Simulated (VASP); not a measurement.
# GaP (P1) in VASP: notebook, part 2 of 2

VASP 6.6.1.

### Step 4. Single point, PBE

INCAR

```
SYSTEM = GaP
PREC = Accurate
ENCUT = 520
EDIFF = 1E-6
ISMEAR = -1
SIGMA = 0.1896
LREAL = Auto
LASPH = .TRUE.
NELM = 100
ALGO = Normal
ISIF = 2
LWAVE = .FALSE.
LCHARG = .FALSE.
GGA = PE
NBANDS = 86
```

KPOINTS

```
Automatic mesh
0
Gamma
  2 2 2
  0.5 0.5 0.5
```

POSCAR

```
GaP
1.0
   -5.6130436555      0.0000000000      5.6130436555
   -5.6130436555     -5.6130436555      0.0000000000
    0.0000000000     -5.6130436555      5.6130436555
Ga P
8 8
Direct
    0.0509006374      0.4258895257      0.5374379187
   -0.0703253928     -0.0685096222      0.5739305977
    0.0678247887      0.4817601048      0.0975607057
    0.0285876986     -0.0317927333     -0.0159437563
    0.5206229774      0.3377826036      0.5443152926
    0.5272063040     -0.1423577027      0.5357759862
    0.5878909381      0.4100177446     -0.0472277638
    0.4366884796     -0.0557434645      0.0699774533
    0.4092491776      0.2220902912      0.4203786118
    0.3405442069      0.7764218074      0.4191548551
    0.4083416486      0.2978474073      0.9270082008
    0.4173289295      0.7650709247      0.9139137008
    0.8725947633      0.3157489250      0.4234094096
    0.9691202018      0.7989209198      0.3551693381
    0.9328761402      0.3722412702      0.8852043214
    0.8021876857      0.7849590651      0.9509148383
```

Potentials or basis: VASP PAW PBE potentials, release 64 (Ga_d, P).

Started as:

```bash
cat potpaw_PBE.64/Ga_d/POTCAR potpaw_PBE.64/P/POTCAR > POTCAR
mpirun -np 1 vasp_std > vasp.out
```

OUTCAR:

```text
SYSTEM = GaP
   PREC = Accurate
   ENCUT = 520
   EDIFF = 1E-6
   ISMEAR = -1
   LREAL = Auto
   LASPH = .TRUE.
   NELM = 100
   ISIF = 2
   GGA = PE

 ion  position               nearest neighbor table
   1  0.051  0.426  0.537-  15 2.31   9 2.41  14 2.45  13 2.63
   2  0.930  0.931  0.574-  14 2.27  16 2.45  13 2.54  10 2.67
   3  0.068  0.482  0.098-  13 2.34  11 2.38  16 2.48
   4  0.029  0.968  0.984-  14 2.45  12 2.58  15 2.67
   5  0.521  0.338  0.544-   9 2.28  13 2.40  11 2.60  10 2.85
   6  0.527  0.858  0.536-   9 2.36  12 2.48  10 2.53  14 2.93
   7  0.588  0.410  0.953-  11 2.15  12 2.37  15 2.40
   8  0.437  0.944  0.070-  10 2.29  11 2.38  16 2.39  12 2.40
   9  0.409  0.222  0.420-   5 2.28   6 2.36   1 2.41
  10  0.341  0.776  0.419-   8 2.29   6 2.53   2 2.67   5 2.85
  11  0.408  0.298  0.927-   7 2.15   3 2.38   8 2.38   5 2.60
  12  0.417  0.765  0.914-   7 2.37   8 2.40   6 2.48   4 2.58
  13  0.873  0.316  0.423-   3 2.34   5 2.40   2 2.54   1 2.63
  14  0.969  0.799  0.355-   2 2.27   4 2.45   1 2.45   6 2.93
  15  0.933  0.372  0.885-   1 2.31   7 2.40   4 2.67
  16  0.802  0.785  0.951-   8 2.39   2 2.45   3 2.48

[... 209 lines left out ...]
  band No.  band energies     occupation
      1     -11.2651      2.00000
      2     -11.1153      2.00000
      3     -11.1098      2.00000
      4     -11.0709      2.00000
      5     -11.0651      2.00000
      6     -11.0581      2.00000
[... 1381 lines left out ...]
     83       7.5748      0.00000
     84       7.8579      0.00000
 [bands above 84 left out]

------------------------ aborting loop because EDIFF is reached ----------------------------------------

  FORCE on cell =-STRESS in cart. coord.  units (eV):
  Direction    XX          YY          ZZ          XY          YZ          ZX
  --------------------------------------------------------------------------------------
  -------------------------------------------------------------------------------------
  Total       -7.3606687     -4.8000204     -3.9203042     -0.7909892     -2.6633709      0.4237643
  in kB      -33.3428406    -21.7434480    -17.7584516     -3.5830750    -12.0647124      1.9195952
  external PRESSURE =     -24.2815801 kB  Pullay stress =       0.0000000 kB

 VOLUME and BASIS-vectors are now :
 -----------------------------------------------------------------------------
  energy-cutoff  :      520.00
  volume of cell :      353.69
      direct lattice vectors                 reciprocal lattice vectors
    -5.613043656  0.000000000  5.613043656    -0.089078231  0.089078231  0.089078231
    -5.613043656 -5.613043656  0.000000000    -0.089078231 -0.089078231 -0.089078231
     0.000000000 -5.613043656  5.613043656     0.089078231 -0.089078231  0.089078231

 POSITION                                       TOTAL-FORCE (eV/Angst)
 -----------------------------------------------------------------------------------
     -2.67624     -5.40720      3.30237         0.127029      0.515943     -0.640894
    -10.44680     -8.44999      8.43980        -1.186827     -0.398791      1.030679
     -3.08484     -3.25175      0.92832         0.448025      0.200424     -1.178192
     -5.59505    -10.95814      5.68401         0.015978      0.022889     -0.099378
     -4.81827     -4.95125      5.97754        -1.131374     -1.356204     -0.344610
     -7.77322     -7.82132      5.96657        -0.070701      0.207037     -0.025213
[... 8 lines left out ...]
     -7.32568     -7.05810     10.20497         1.555065      0.430658      0.553249
     -8.90872     -9.74354      9.84024        -1.932600      0.570829      0.723567
 -----------------------------------------------------------------------------------
    total drift:                                0.000773      0.002154      0.006721

  FREE ENERGIE OF THE ION-ELECTRON SYSTEM (eV)
  ---------------------------------------------------
  free  energy   TOTEN  =       -66.5505574495 eV

  energy  without entropy=      -66.2115942427  energy(sigma->0) =      -66.38107585
```

OSZICAR:

```text
N       E                     dE             d eps       ncg     rms          rms(c)
DAV:   1     0.153260736928E+04    0.15326E+04   -0.61108E+04  3032   0.242E+03
DAV:   2     0.271090584329E+03   -0.12615E+04   -0.12145E+04  2800   0.702E+02
DAV:   3    -0.379226233825E+02   -0.30901E+03   -0.29056E+03  3400   0.221E+02
DAV:   4    -0.665010957333E+02   -0.28578E+02   -0.27658E+02  3226   0.650E+01
DAV:   5    -0.687035378563E+02   -0.22024E+01   -0.21854E+01  4064   0.178E+01    0.112E+01
DAV:   6    -0.666238682670E+02    0.20797E+01   -0.46846E+00  4130   0.185E+01    0.656E+00
DAV:   7    -0.665472647565E+02    0.76604E-01   -0.18024E+00  3072   0.773E+00    0.293E+00
DAV:   8    -0.665425156704E+02    0.47491E-02   -0.34272E-01  3200   0.806E+00    0.847E-01
DAV:   9    -0.665480629259E+02   -0.55473E-02   -0.78981E-02  3336   0.343E+00    0.283E-01
DAV:  10    -0.665498023490E+02   -0.17394E-02   -0.26097E-02  3720   0.114E+00    0.216E-01
DAV:  11    -0.665502946013E+02   -0.49225E-03   -0.45316E-03  3280   0.578E-01    0.935E-02
DAV:  12    -0.665504971496E+02   -0.20255E-03   -0.10732E-03  3824   0.373E-01    0.345E-02
DAV:  13    -0.665505420662E+02   -0.44917E-04   -0.36679E-04  3496   0.133E-01    0.210E-02
DAV:  14    -0.665505540354E+02   -0.11969E-04   -0.45145E-05  3376   0.726E-02    0.736E-03
DAV:  15    -0.665505569726E+02   -0.29372E-05   -0.11434E-05  3008   0.345E-02    0.431E-03
DAV:  16    -0.665505574495E+02   -0.47691E-06   -0.30937E-06  2104   0.152E-02
   1 F= -.66550557E+02 E0= -.66381076E+02  d E =-.338963E+00
```

stdout:

```text
POSCAR found type information on POSCAR GaP
 POSCAR found :  2 types and      16 ions
 scaLAPACK will be used
 LDA part: xc-table for (Slater+PW92), standard interpolation
 POSCAR, INCAR and KPOINTS ok, starting setup
 FFT: planning ... GRIDC
 FFT: planning ... GRID_SOFT
 FFT: planning ... GRID
 WAVECAR not read
 entering main loop
```

Run time: 13 min. Hardware: 1 thread of Intel Xeon Platinum 8124M at 3.00GHz (Skylake/Cascade Lake), shared host; peak memory 0.65 GiB.

What came out:

```
Free energy            : -66.5506 eV
Pressure               : -2.4 GPa
Largest force          : 3.153 eV/Å
Band gap on the k mesh : zero (bands 72 and 73 overlap by 0.01 eV)
```

Forces in eV/Å, atoms in the order of the input:
```
Ga   0.127  0.516 -0.641
Ga  -1.187 -0.399  1.031
Ga   0.448  0.200 -1.178
Ga   0.016  0.023 -0.099
Ga  -1.131 -1.356 -0.345
Ga  -0.071  0.207 -0.025
Ga  -1.513 -1.496  2.327
Ga  -0.026  0.268  0.549
P   -0.756  0.226 -0.880
P    0.741 -0.647  1.300
P    1.439  1.489 -2.007
P    0.158 -0.083 -1.495
P    0.526 -0.179  1.119
P    1.606  0.230 -0.932
P    1.555  0.431  0.553
P   -1.933  0.571  0.724
```

Levels at points of the mesh, in eV from the Fermi level:
```tsv
k point	band 68	band 69	band 70	band 71	band 72	band 73	band 74	band 75	band 76	band 77
(0.25, 0.25, 0.25)	-1.31	-1.07	-0.82	-0.57	-0.24	-0.14	0.93	1.18	1.25	1.41
```

Caveat: the k points lie up to 0.48 Å⁻¹ apart; the atoms stand as in a frame of molecular dynamics; semilocal functionals underestimate gaps, and a narrow one can read as zero; forces of over 1 eV/Å act on the atoms, so gaps and moduli don't describe the material at rest.

### Step 5. Single point, PBE

INCAR

```
SYSTEM = GaP
PREC = Accurate ; ENCUT = 520
EDIFF = 1E-7 ; ISMEAR = -1
SIGMA = 0.1896 ; LREAL = Auto
LASPH = .TRUE. ; NELM = 100
ALGO = Normal ; ISIF = 2
LWAVE = .FALSE. ; LCHARG = .FALSE.
GGA = PE ; NBANDS = 86
```

KPOINTS is that of step 4.

POSCAR

```
GaP
1.0
   -5.6130436555      0.0000000000      5.6130436555
   -5.6130436555     -5.6130436555      0.0000000000
    0.0000000000     -5.6130436555      5.6130436555
Ga P
8 8
Direct
   -0.0504104399      0.3822389655      0.5911550317
    0.0009808404     -0.1273254840      0.5578149204
    0.0141726138      0.3486234243      0.1005809922
    0.0252437908     -0.1298811384      0.0553062686
    0.4709255196      0.3487527659      0.6291824395
    0.5120309366     -0.1561040772      0.5979016388
    0.4681035212      0.3955908125      0.1232209372
    0.5138663935     -0.1638384728      0.1210949962
    0.3506660772      0.2688484346      0.4787090864
    0.3570496905      0.7133362478      0.5057834348
    0.4054201499      0.2198197762      0.9816328427
    0.4076429190      0.7620401270      0.9703212436
    0.8470255697      0.2639809328      0.4466536613
    0.8741612040      0.7516501312      0.4542307448
    0.8603658365      0.2306709300      0.9833443919
    0.8600390976      0.7523985665      0.9689527347
```

Potentials or basis: VASP PAW PBE potentials, release 64 (Ga_d, P).

Started as:

```bash
cat potpaw_PBE.64/Ga_d/POTCAR potpaw_PBE.64/P/POTCAR > POTCAR
mpirun -np 1 vasp_std > vasp.out
```

OUTCAR:

```text
SYSTEM = GaP
   PREC = Accurate
   ENCUT = 520
   EDIFF = 1E-7
   ISMEAR = -1
   LREAL = Auto
   LASPH = .TRUE.
   NELM = 100
   ISIF = 2
   GGA = PE

 ion  position               nearest neighbor table
   1  0.950  0.382  0.591-  13 2.37  14 2.42  15 2.56   9 2.62
   2  0.001  0.873  0.558-  14 2.28  10 2.35  13 2.54  16 2.67
   3  0.014  0.349  0.101-  13 2.27  15 2.53  11 2.54  16 2.62
   4  0.025  0.870  0.055-  15 2.37  16 2.41  12 2.52  14 2.59
   5  0.471  0.349  0.629-   9 2.29  11 2.32  10 2.36  13 2.47
   6  0.512  0.844  0.598-  14 2.36  12 2.45  10 2.46   9 2.76
[... 8 lines left out ...]
  15  0.860  0.231  0.983-   4 2.37   3 2.53   1 2.56   7 2.56
  16  0.860  0.752  0.969-   8 2.26   4 2.41   3 2.62   2 2.67

  LATTYP: Found a face centered cubic cell.
 ALAT       =    11.2260873110

  Lattice vectors:

 A1 = (  -5.6130436555,   0.0000000000,   5.6130436555)
 A2 = (  -5.6130436555,  -5.6130436555,   0.0000000000)
 A3 = (   0.0000000000,  -5.6130436555,   5.6130436555)

Analysis of symmetry for initial positions (statically):
=====================================================================
[... 198 lines left out ...]
  band No.  band energies     occupation
      1     -11.0483      2.00000
      2     -10.9304      2.00000
      3     -10.9107      2.00000
      4     -10.8807      2.00000
      5     -10.8491      2.00000
      6     -10.8420      2.00000
[... 1381 lines left out ...]
     83       7.8247      0.00000
     84       8.0548      0.00000
 [bands above 84 left out]

------------------------ aborting loop because EDIFF is reached ----------------------------------------

  FORCE on cell =-STRESS in cart. coord.  units (eV):
  Direction    XX          YY          ZZ          XY          YZ          ZX
  --------------------------------------------------------------------------------------
  -------------------------------------------------------------------------------------
  Total       -5.9758756     -5.2200960     -5.9205409      0.6230502     -2.8339604     -1.6553880
  in kB      -27.0699141    -23.6463338    -26.8192552      2.8223339    -12.8374598     -7.4986854
  external PRESSURE =     -25.8451677 kB  Pullay stress =       0.0000000 kB

 VOLUME and BASIS-vectors are now :
 -----------------------------------------------------------------------------
  energy-cutoff  :      520.00
  volume of cell :      353.69
      direct lattice vectors                 reciprocal lattice vectors
    -5.613043656  0.000000000  5.613043656    -0.089078231  0.089078231  0.089078231
    -5.613043656 -5.613043656  0.000000000    -0.089078231 -0.089078231 -0.089078231
     0.000000000 -5.613043656  5.613043656     0.089078231 -0.089078231  0.089078231

 POSITION                                       TOTAL-FORCE (eV/Angst)
 -----------------------------------------------------------------------------------
     -7.47561     -5.46370      8.64827        -0.458975     -0.163357      1.458042
     -4.90387     -8.02940      3.13654         0.152225     -1.825446      0.551383
     -2.03639     -2.52140      0.64412        -0.939435      0.774273     -1.329317
     -5.02571     -5.19445      0.45213         0.483468     -0.621672      0.265333
     -4.60089     -5.48919      6.17495        -0.631169      0.323157      0.055795
     -7.61088     -8.09287      6.23010        -0.562654     -0.921476     -0.785324
[... 8 lines left out ...]
     -6.12404     -6.81432     10.34883        -1.005526     -0.332215     -0.542650
     -9.05068     -9.66202     10.26621        -0.961159      1.922783      1.108203
 -----------------------------------------------------------------------------------
    total drift:                                0.002779      0.003081     -0.000830

  FREE ENERGIE OF THE ION-ELECTRON SYSTEM (eV)
  ---------------------------------------------------
  free  energy   TOTEN  =       -70.3451534409 eV

  energy  without entropy=      -70.2793731743  energy(sigma->0) =      -70.31226331
```

OSZICAR:

```text
N       E                     dE             d eps       ncg     rms          rms(c)
DAV:   1     0.153907932576E+04    0.15391E+04   -0.61366E+04  3022   0.242E+03
DAV:   2     0.272049809535E+03   -0.12670E+04   -0.12192E+04  2800   0.701E+02
DAV:   3    -0.425503691302E+02   -0.31460E+03   -0.29647E+03  3418   0.222E+02
DAV:   4    -0.704853604748E+02   -0.27935E+02   -0.27352E+02  3242   0.638E+01
DAV:   5    -0.725004692492E+02   -0.20151E+01   -0.20012E+01  4216   0.172E+01    0.113E+01
DAV:   6    -0.704565856408E+02    0.20439E+01   -0.46705E+00  3970   0.166E+01    0.682E+00
DAV:   7    -0.703363461656E+02    0.12024E+00   -0.18882E+00  3144   0.605E+00    0.293E+00
DAV:   8    -0.703392758806E+02   -0.29297E-02   -0.36132E-01  3270   0.685E+00    0.597E-01
DAV:   9    -0.703419660813E+02   -0.26902E-02   -0.63065E-02  3224   0.370E+00    0.213E-01
DAV:  10    -0.703440288478E+02   -0.20628E-02   -0.24205E-02  3748   0.110E+00    0.193E-01
DAV:  11    -0.703446741827E+02   -0.64533E-03   -0.40519E-03  3096   0.532E-01    0.105E-01
DAV:  12    -0.703450862124E+02   -0.41203E-03   -0.10740E-03  2990   0.523E-01    0.210E-02
DAV:  13    -0.703451271487E+02   -0.40936E-04   -0.35910E-04  3576   0.225E-01    0.154E-02
DAV:  14    -0.703451488907E+02   -0.21742E-04   -0.15290E-04  3858   0.643E-02    0.109E-02
DAV:  15    -0.703451529945E+02   -0.41038E-05   -0.16447E-05  3256   0.470E-02    0.348E-03
DAV:  16    -0.703451533836E+02   -0.38907E-06   -0.30866E-06  3304   0.257E-02    0.176E-03
DAV:  17    -0.703451534409E+02   -0.57320E-07   -0.77247E-07  3136   0.908E-03
   1 F= -.70345153E+02 E0= -.70312263E+02  d E =-.657803E-01
```

Wall time 13 min (1 thread of Intel Xeon Platinum 8124M at 3.00GHz (Skylake/Cascade Lake), shared host); peak memory 0.65 GiB.

Results:

```yaml
Free_energy: -70.3452 eV
Pressure: -2.6 GPa
Largest_force: 3.663 eV/Å
Band_gap_on_the_k_mesh: 1.10 eV (least direct gap 1.13 eV)
```

Forces on the atoms (eV/Å):
```
Ga  -0.459 -0.163  1.458
Ga   0.152 -1.825  0.551
Ga  -0.939  0.774 -1.329
Ga   0.483 -0.622  0.265
Ga  -0.631  0.323  0.056
Ga  -0.563 -0.921 -0.785
Ga  -0.495  1.268  0.323
Ga  -0.738 -2.245  1.016
P    2.065  0.680 -0.100
P   -1.342 -0.069 -0.137
P    0.848 -1.333 -0.173
P    2.237  1.660 -2.379
P    0.974 -0.217  1.323
P    0.375  1.101 -0.654
P   -1.006 -0.332 -0.543
P   -0.961  1.923  1.108
```

Stress tensor (GPa, compression positive):
```
-2.71  0.28 -0.75
 0.28 -2.36 -1.28
-0.75 -1.28 -2.68
```

Levels at points of the mesh, in eV from the valence-band top:
```
           k point  band 69  band 70  band 71  band 72  band 73  band 74  band 75  band 76
(0.25, 0.25, 0.25)    -0.82    -0.60    -0.15     0.00     1.43     1.60     1.69     1.85
```

Caveat: the atoms stand as in a frame of molecular dynamics; a shifted mesh leaves out Γ, where band edges can lie; forces of over 1 eV/Å act on the atoms, so gaps and moduli don't describe the material at rest. A k mesh can miss the band edges.

### Step 6. Overview

| cell | smearing | gap on the mesh (eV) | pressure (GPa) | largest force (eV/Å) |
| --- | --- | --- | --- | --- |
| a = 7.837 Å, angles 60.0°, 16 atoms, atomic positions A | fermi-dirac 0.0776 eV | 1.43 | -0.6 | 2.74 |
| a = 7.837 Å, angles 60.0°, 16 atoms, atomic positions B | fermi-dirac 0.0776 eV | 1.24 | -0.9 | 1.90 |
| a = 7.938 Å, angles 60.0°, 16 atoms, atomic positions C | fermi-dirac 0.1896 eV | none | -2.4 | 3.15 |
| a = 7.938 Å, angles 60.0°, 16 atoms, atomic positions D | fermi-dirac 0.1896 eV | 1.10 | -2.6 | 3.66 |

Alike in all rows: task single point; level PBE; potentials or basis VASP PAW PBE potentials, release 64 (Ga_d, P); no spin polarisation; k mesh 2 × 2 × 2, shifted; cutoff (eV) 520.

Caveats: some runs use coarse meshes; the atoms stand as in a frame of molecular dynamics; forces of over 1 eV/Å act on the atoms, so gaps and moduli don't describe the material at rest; a shifted mesh leaves out Γ, where band edges can lie (at least some runs); semilocal functionals underestimate gaps, and a narrow one can read as zero (at least some runs).

Total energies depend on the potentials used, so only differences within one code and one set of settings carry meaning.
